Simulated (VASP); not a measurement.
# AlInSb2: single point with PBE

AlInSb2:

```xyz
4
Lattice="4.5383 0.0000 0.0000 0.0000 4.5383 0.0000 0.0000 0.0000 6.4307" Properties=species:S:1:pos:R:3 pbc="T T T"
Al    0.0000    0.0000    0.0000
In    2.2692    2.2692    3.2154
Sb    0.0000    2.2692    1.4944
Sb    2.2692    0.0000    4.9363
```

The cell comes from a database or a generator and needn't be the stable form of this composition.

```json
{"Program": "VASP 6.6.1", "Task": "single point", "Functional": "PBE", "Potentials or basis": "VASP PAW PBE potentials, release 64 (Al, In_d, Sb)", "Cutoff": "520 eV", "k mesh": "8 × 8 × 6", "Occupations": "gaussian, width 0.03 eV", "Spin": "no spin polarisation", "Dipole correction": "no", "Further INCAR settings": "ALGO = Fast; EDIFF = 1e-07; NBANDS = 21"}
```

| Property | Result |
| --- | --- |
| Pressure | 0.1 GPa |
| Largest force | 0.017 eV/Å |
| Band gap on the k mesh | 0.27 eV, direct |

Forces on the atoms (eV/Å):
```
Al   0.000  0.000  0.000
In   0.000  0.000  0.000
Sb   0.000  0.000  0.017
Sb   0.000  0.000 -0.017
```

Levels at points of the mesh, in eV from the valence-band top:
| k point | band 11 | band 12 | band 13 | band 14 | band 15 | band 16 |
| --- | --- | --- | --- | --- | --- | --- |
| (0.00, 0.00, 0.00) | -0.18 | 0.00 | 0.00 | 0.27 | 1.36 | 1.44 |
| (0.50, 0.00, 0.00) | -2.51 | -1.27 | -0.74 | 1.89 | 2.46 | 4.30 |
| (0.50, 0.50, 0.00) | -2.10 | -2.10 | -1.98 | 0.88 | 1.34 | 1.34 |
| (0.00, 0.00, 0.50) | -1.63 | -1.08 | -1.08 | 1.44 | 1.68 | 2.64 |
| (0.50, 0.00, 0.50) | -0.97 | -0.89 | -0.65 | 0.59 | 0.90 | 3.42 |
| (0.50, 0.50, 0.50) | -2.71 | -2.57 | -2.57 | 3.54 | 3.95 | 3.96 |

Wall time 88 s on 1 thread of Intel(R) Xeon(R) 6975P-C (Granite Rapids), with other jobs on the host, peak memory 0.36 GiB.

Caveat: spin-orbit coupling is left out, which moves the levels of the heavy elements. A k mesh can miss the band edges.
